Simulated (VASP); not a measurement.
# SbPbBrO2 (I4mm) in VASP: settings compared

The runs below take SbPbBrO2 through single point, with PBEsol, r2SCAN.

Everything below comes from runs of VASP 6.6.1. Logs are shortened: lines on timing, memory, paths and dates and some standing lists are left out, and cuts for length are marked.

## 1. The cell of the first run

It takes space group I4mm (No. 107, tetragonal). The conventional cell has a = 3.868 Å, b = 3.868 Å, c = 12.939 Å, α = 90.00°, β = 90.00°, γ = 90.00°. Sb (site symmetry 4mm) has 4 O at 2.15 Å within 2.8 Å. Pb (site symmetry 4mm) has 4 O at 2.45 Å and 4 Br at 3.26 Å within 3.3 Å. Within 4.3 Å of Br (site symmetry 4mm) lie 4 Pb at 3.26 Å and 5 Sb at 3.54 to 4.23 Å and 8 O at 3.73 to 3.81 Å and 4 Br at 3.87 Å. Within 2.8 Å of O (site symmetry 2mm) lie 2 Sb at 2.15 Å and 2 Pb at 2.45 Å and 4 O at 2.73 Å.

## 2. Single point, PBEsol

The input, INCAR:

```
PREC = Accurate
ENCUT = 600
EDIFF = 1E-6
ISMEAR = 0
SIGMA = 0.01
LREAL = False
LASPH = True
NELM = 120
ALGO = Normal
ISIF = 2
LWAVE = False
LCHARG = False
GGA = PS
NBANDS = 32
GGA_COMPAT = False
```

The input, KPOINTS:

```
Automatic mesh
0
Gamma
  6 6 6
```

The input, POSCAR:

```
SbPbBrO2
1.0
   -1.9338228700      1.9338228700      6.4696611996
    1.9338228700     -1.9338228700      6.4696611996
    1.9338228700      1.9338228700     -6.4696611996
Sb Pb Br O
1 1 1 2
Direct
    0.3274989630      0.3274989630      0.0000000000
    0.6383690529      0.6383690529      0.0000000000
    1.0009165365      1.0009165365      0.0000000000
    0.7545082238      0.2545082238      0.5000000000
    0.2545082238      0.7545082238      0.5000000000
```

Potentials or basis: VASP PAW PBE potentials, release 64 (Sb_d_GW, Pb_d, Br, O).

Run with:

```sh
$ cat potpaw_PBE.64/Sb_d_GW/POTCAR potpaw_PBE.64/Pb_d/POTCAR potpaw_PBE.64/Br/POTCAR potpaw_PBE.64/O/POTCAR > POTCAR
$ mpirun -np 1 vasp_std > vasp.out
```

OUTCAR:

```text
PREC = Accurate
   ENCUT = 600
   EDIFF = 1E-6
   ISMEAR = 0
   LREAL = False
   LASPH = True
   NELM = 120
   ISIF = 2
   GGA = PS

 ion  position               nearest neighbor table
   1  0.327  0.327  0.000-   4 2.15   5 2.15   5 2.15   4 2.15   2 3.67   2 3.67   2 3.67   2 3.67

   2  0.638  0.638  0.000-   5 2.45   4 2.45   4 2.45   5 2.45   3 3.26   3 3.26   3 3.26   3 3.26
                             1 3.67   1 3.67   1 3.67   1 3.67
   3  0.001  0.001  0.000-   2 3.26   2 3.26   2 3.26   2 3.26
   4  0.755  0.255  0.500-   1 2.15   1 2.15   2 2.45   2 2.45
   5  0.255  0.755  0.500-   1 2.15   1 2.15   2 2.45   2 2.45

  LATTYP: Found a body centered tetragonal cell.
 ALAT       =     3.8676457400
 C/A-ratio  =     3.3455293657

  Lattice vectors:

 A1 = (  -1.9338228700,   1.9338228700,   6.4696611996)
 A2 = (   1.9338228700,  -1.9338228700,   6.4696611996)
 A3 = (   1.9338228700,   1.9338228700,  -6.4696611996)

Analysis of symmetry for initial positions (statically):
=====================================================================
 Subroutine PRICEL returns:
 Original cell was already a primitive cell.

 Routine SETGRP: Setting up the symmetry group for a
 body centered tetragonal supercell.

 Subroutine GETGRP returns: Found  8 space group operations
 (whereof  8 operations were pure point group operations)
 out of a pool of 16 trial point group operations.

The static configuration has the point symmetry C_4v.

Analysis of symmetry for dynamics (positions and initial velocities):
=====================================================================
 Subroutine PRICEL returns:
 Original cell was already a primitive cell.

 Routine SETGRP: Setting up the symmetry group for a
 body centered tetragonal supercell.

 Subroutine GETGRP returns: Found  8 space group operations
 (whereof  8 operations were pure point group operations)
 out of a pool of 16 trial point group operations.

The dynamic configuration has the point symmetry C_4v.

 Subroutine INISYM returns: Found  8 space group operations
 (whereof  8 operations are pure point group operations),
 and found     1 'primitive' translations

----------------------------------------------------------------------------------------

                                     Primitive cell

  volume of cell :      96.7776

  direct lattice vectors                    reciprocal lattice vectors
    -1.933822870  1.933822870  6.469661200     0.000000000  0.258555221  0.077283800
     1.933822870 -1.933822870  6.469661200     0.258555221  0.000000000  0.077283800
     1.933822870  1.933822870 -6.469661200     0.258555221  0.258555221  0.000000000

  length of vectors
     7.023948877  7.023948877  7.023948877     0.269858459  0.269858459  0.365652301

  position of ions in fractional coordinates (direct lattice)
     0.327498963  0.327498963  0.000000000
     0.638369053  0.638369053  0.000000000
     0.000916537  0.000916537  0.000000000
     0.754508224  0.254508224  0.500000000
     0.254508224  0.754508224  0.500000000

  ion indices of the primitive-cell ions
   primitive index   ion index
                 1           1
                 2           2
                 3           3
                 4           4
                 5           5

----------------------------------------------------------------------------------------

 KPOINTS: Automatic mesh

Automatic generation of k-mesh.
 Grid dimensions read from file:
 generate k-points for:    6    6    6

 Generating k-lattice:

  Cartesian coordinates                     Fractional coordinates (reciprocal lattice)
     0.000000000  0.043092537  0.012880633     0.166666667  0.000000000  0.000000000
     0.043092537  0.000000000  0.012880633     0.000000000  0.166666667  0.000000000
     0.043092537  0.043092537  0.000000000     0.000000000  0.000000000  0.166666667

  Length of vectors
     0.044976410  0.044976410  0.060942050

  Shift w.r.t. Gamma in fractional coordinates (k-lattice)
     0.000000000  0.000000000  0.000000000

 Subroutine IBZKPT returns following result:
 ===========================================

 Found     30 irreducible k-points:

 Following reciprocal coordinates:
            Coordinates               Weight
  0.000000  0.000000  0.000000      1.000000
  0.166667  0.000000  0.000000      8.000000
  0.333333  0.000000  0.000000      8.000000
  0.500000 -0.000000  0.000000      4.000000
  0.166667  0.166667 -0.000000      8.000000
  0.333333  0.166667 -0.000000     16.000000
[... 16 lines left out ...]
 -0.333333 -0.333333  0.166667      8.000000
 -0.166667 -0.333333  0.166667      8.000000
 [... further k-points ...]
   k-points           NKPTS =     30   k-points in BZ     NKDIM =     30   number of bands    NBANDS=     32
   number of dos      NEDOS =    301   number of ions     NIONS =      5
   total plane-waves  NPLWV = 175616
   dimension x,y,z NGX =    56 NGY =   56 NGZ =   56
   dimension x,y,z NGXF=   112 NGYF=  112 NGZF=  112
   ions per type =               1   1   1   2
   NGX,Y,Z   is equivalent  to a cutoff of  13.25, 13.25, 13.25 a.u.
   NGXF,Y,Z  is equivalent  to a cutoff of  26.51, 26.51, 26.51 a.u.
 SYSTEM =  unknown system
   PREC   = accura    normal or accurate (medium, high low for compatibility)
   ISTART =      0    job   : 0-new  1-cont  2-samecut
   ICHARG =      2    charge: 1-file 2-atom 10-const
   ISPIN  =      1    spin polarized calculation?
   LNONCOLLINEAR =      F non collinear calculations
   LSORBIT =      F    spin-orbit coupling
   LASPH  =      T    aspherical Exc in radial PAW
   ENCUT  =  600.0 eV  44.10 Ry    6.64 a.u.  14.03 14.03 14.03*2*pi/ulx,y,z
   NELM   =    120;   NELMIN=  2; NELMDL= -5     # of ELM steps
   EDIFF  = 0.1E-05   stopping-criterion for ELM
   LREAL  =      F    real-space projection
   EDIFFG = 0.1E-04   stopping-criterion for IOM
   NSW    =      0    number of steps for IOM
   IBRION =     -1    ionic relax: 0-MD 1-quasi-New 2-CG
   NFREE  =      0    steps in history (QN), initial steepest desc. (CG)
   ISIF   =      2    stress and relaxation
   ISYM   =      2    0-nonsym 1-usesym 2-fastsym
   POTIM  = 0.5000    time-step for ionic-motion
   TEBEG  =    0.0;   TEEND  =   0.0 temperature during run
   PSTRESS=    0.0 pullay stress
   NELECT =      48.0000    total number of electrons
   NUPDOWN=      -1.0000    fix difference up-down
   EMIN   =  10.00;   EMAX   =-10.00  energy-range for DOS
   EFERMI =   0.00;   METHOD = LEGACY
   ISMEAR =     0;   SIGMA  =   0.01  broadening in eV -4-tet -1-fermi 0-gaus
   EFERMI_NEDOS =   21; number of points for ismear=-14 and -15
   IALGO  =     38    algorithm
   IMIX   =      4    mixing-type and parameters
     AMIX     =   0.40;   BMIX     =  1.00
     AMIX_MAG =   1.60;   BMIX_MAG =  1.00
  volume/ion in A,a.u.               =      19.36       130.62
  Fermi-wavevector in a.u.,A,eV,Ry     =   1.295876  2.448851 22.848207  1.679296
  Thomas-Fermi vector in A             =   2.427368
   LORBIT       =      0    0 simple, 1 ext, 2 COOP (PROOUT), +10 PAW based schemes
   GGA     = PS    functional components
   LHFCALC =     F    Hartree Fock is set to
   AEXX    =    0.0000 exact exchange contribution
   IVDW    =     0    specifies the selected vdW correction
   LEPSILON=     F    determine dielectric tensor
   LRPA    =     F    only Hartree local field effects (RPA)
 non-spin polarized calculation
 Gauss-broadening in eV      SIGMA  =   0.01
  energy-cutoff  :      600.00
  volume of cell :       96.78
 maximum number of plane-waves:      3254
   NGX = 29   NGY = 29   NGZ = 29

 number of electron      48.0000004 magnetization

 Free energy of the ion-electron system (eV)
  ---------------------------------------------------
  ext. energy  EPLUGINS =         0.00000000
  ---------------------------------------------------
  free energy    TOTEN  =       -26.84169286 eV

  energy without entropy =      -26.84169286  energy(sigma->0) =      -26.84169286

 E-fermi :   4.3726     XC(G=0): -10.3668

 val. band max:        4.2975870120   @ k =  -0.3333   0.3333   0.3333
 cond. band min:       5.7134165115   @ k =   0.5000   0.5000   0.5000
 fundamental gap:      1.4158294995
 Fermi energy:         4.3725649162

 k-point     1 :       0.0000    0.0000    0.0000
  band No.  band energies     occupation
      1     -24.5052      2.00000
      2     -24.4405      2.00000
      3     -24.4405      2.00000
      4     -24.4384      2.00000
      5     -24.4208      2.00000
      6     -14.6912      2.00000
[... 24 lines left out ...]
     31      11.2333      0.00000
     32      12.8939      0.00000

 k-point     2 :       0.1667    0.0000    0.0000
  band No.  band energies     occupation
      1     -24.4983      2.00000
      2     -24.4458      2.00000
      3     -24.4403      2.00000
      4     -24.4345      2.00000
      5     -24.4220      2.00000
      6     -14.5597      2.00000
[... 24 lines left out ...]
     31      11.8715      0.00000
     32      13.4445      0.00000

 k-point     3 :       0.3333    0.0000    0.0000
  band No.  band energies     occupation
      1     -24.4847      2.00000
      2     -24.4546      2.00000
      3     -24.4400      2.00000
      4     -24.4283      2.00000
      5     -24.4246      2.00000
      6     -14.2032      2.00000
[... 24 lines left out ...]
     31      12.2849      0.00000
     32      13.9991      0.00000

 k-point     4 :       0.5000   -0.0000    0.0000
  band No.  band energies     occupation
      1     -24.4771      2.00000
      2     -24.4603      2.00000
      3     -24.4398      2.00000
      4     -24.4259      2.00000
      5     -24.4246      2.00000
      6     -13.8285      2.00000
[... 24 lines left out ...]
     31      11.9578      0.00000
     32      13.9204      0.00000

 k-point     5 :       0.1667    0.1667   -0.0000
  band No.  band energies     occupation
      1     -24.4913      2.00000
      2     -24.4471      2.00000
      3     -24.4423      2.00000
      4     -24.4325      2.00000
      5     -24.4233      2.00000
      6     -14.4365      2.00000
[... 584 lines left out ...]
     31      12.1999      0.00000
     32      14.3656      0.00000

 k-point    22 :      -0.1667    0.5000    0.1667
  band No.  band energies     occupation
      1     -24.4847      2.00000
      2     -24.4546      2.00000
      3     -24.4400      2.00000
      4     -24.4283      2.00000
      5     -24.4246      2.00000
      6     -14.2017      2.00000
[... 24 lines left out ...]
     31      11.9724      0.00000
     32      13.9274      0.00000

 k-point    23 :      -0.3333   -0.3333    0.1667
  band No.  band energies     occupation
      1     -24.4913      2.00000
      2     -24.4471      2.00000
      3     -24.4423      2.00000
      4     -24.4325      2.00000
      5     -24.4233      2.00000
      6     -14.4340      2.00000
[... 24 lines left out ...]
     31      12.2145      0.00000
     32      12.8922      0.00000

 k-point    24 :      -0.1667   -0.3333    0.1667
  band No.  band energies     occupation
      1     -24.4983      2.00000
      2     -24.4458      2.00000
      3     -24.4403      2.00000
      4     -24.4346      2.00000
      5     -24.4220      2.00000
      6     -14.5571      2.00000
[... 24 lines left out ...]
     31      11.8642      0.00000
     32      12.6798      0.00000

 [... further k-points ...]

------------------------ aborting loop because EDIFF is reached ----------------------------------------

  FORCE on cell =-STRESS in cart. coord.  units (eV):
  Direction    XX          YY          ZZ          XY          YZ          ZX
  --------------------------------------------------------------------------------------
  -------------------------------------------------------------------------------------
  Total        0.0969253      0.0969253     -0.2011067      0.0000000      0.0000000      0.0000000
  in kB        1.6046221      1.6046221     -3.3293711      0.0000000      0.0000000      0.0000000
  external PRESSURE =      -0.0400423 kB  Pullay stress =       0.0000000 kB

 VOLUME and BASIS-vectors are now :
 -----------------------------------------------------------------------------
  energy-cutoff  :      600.00
  volume of cell :       96.78
      direct lattice vectors                 reciprocal lattice vectors
    -1.933822870  1.933822870  6.469661200     0.000000000  0.258555221  0.077283800
     1.933822870 -1.933822870  6.469661200     0.258555221  0.000000000  0.077283800
     1.933822870  1.933822870 -6.469661200     0.258555221  0.258555221  0.000000000

 POSITION                                       TOTAL-FORCE (eV/Angst)
 -----------------------------------------------------------------------------------
      0.00000      0.00000      4.23761        -0.000000     -0.000000      0.230123
      0.00000      0.00000      8.26006        -0.000000     -0.000000     -0.050030
      0.00000      0.00000      0.01186         0.000000      0.000000     -0.012658
     -0.00000      1.93382      3.29316        -0.000000      0.000000     -0.083718
      1.93382     -0.00000      3.29316         0.000000     -0.000000     -0.083718
 -----------------------------------------------------------------------------------
    total drift:                               -0.000000     -0.000000      0.003370

  FREE ENERGIE OF THE ION-ELECTRON SYSTEM (eV)
  ---------------------------------------------------
  free  energy   TOTEN  =       -26.8416928584 eV

  energy  without entropy=      -26.8416928584  energy(sigma->0) =      -26.84169286
```

Wall time 2.6 min (1 thread of AMD EPYC 9R45 (Zen 5), shared host); peak memory 0.51 GiB.

What came out:

* Free energy: -26.8417 eV
* Pressure: 0.0 GPa
* Largest force: 0.230 eV/Å
* Band gap on the k mesh: 1.42 eV (least direct gap 2.35 eV)

Forces on the atoms (eV/Å):
```
Sb   0.000  0.000  0.230
Pb   0.000  0.000 -0.050
Br   0.000  0.000 -0.013
O    0.000  0.000 -0.084
O    0.000  0.000 -0.084
```

Stress tensor (GPa, compression positive):
```
 0.16  0.00  0.00
 0.00  0.16  0.00
 0.00  0.00 -0.33
```

Levels at points of the mesh, in eV from the valence-band top:
```tsv
k point	band 20	band 21	band 22	band 23	band 24	band 25	band 26	band 27	band 28	band 29
(0.00, 0.00, 0.00)	-1.94	-1.94	-1.44	-1.44	-0.66	1.78	4.14	5.33	5.33	6.31
(0.50, 0.00, 0.00)	-2.83	-1.93	-1.23	-1.07	-0.08	3.17	4.37	5.16	5.32	6.05
(0.50, 0.50, 0.00)	-2.39	-2.34	-1.95	-1.59	-0.85	2.09	3.87	4.44	4.81	6.24
(0.50, 0.50, 0.50)	-1.93	-1.37	-1.31	-1.31	-1.01	1.42	4.34	4.46	4.46	6.66
```

Caveat: the PAW data sets were made with another functional, which shifts forces and pressure a little; spin-orbit coupling is left out, which moves the levels of the heavy elements. A k mesh can miss the band edges.

(Part 1 of 2 ends here.)
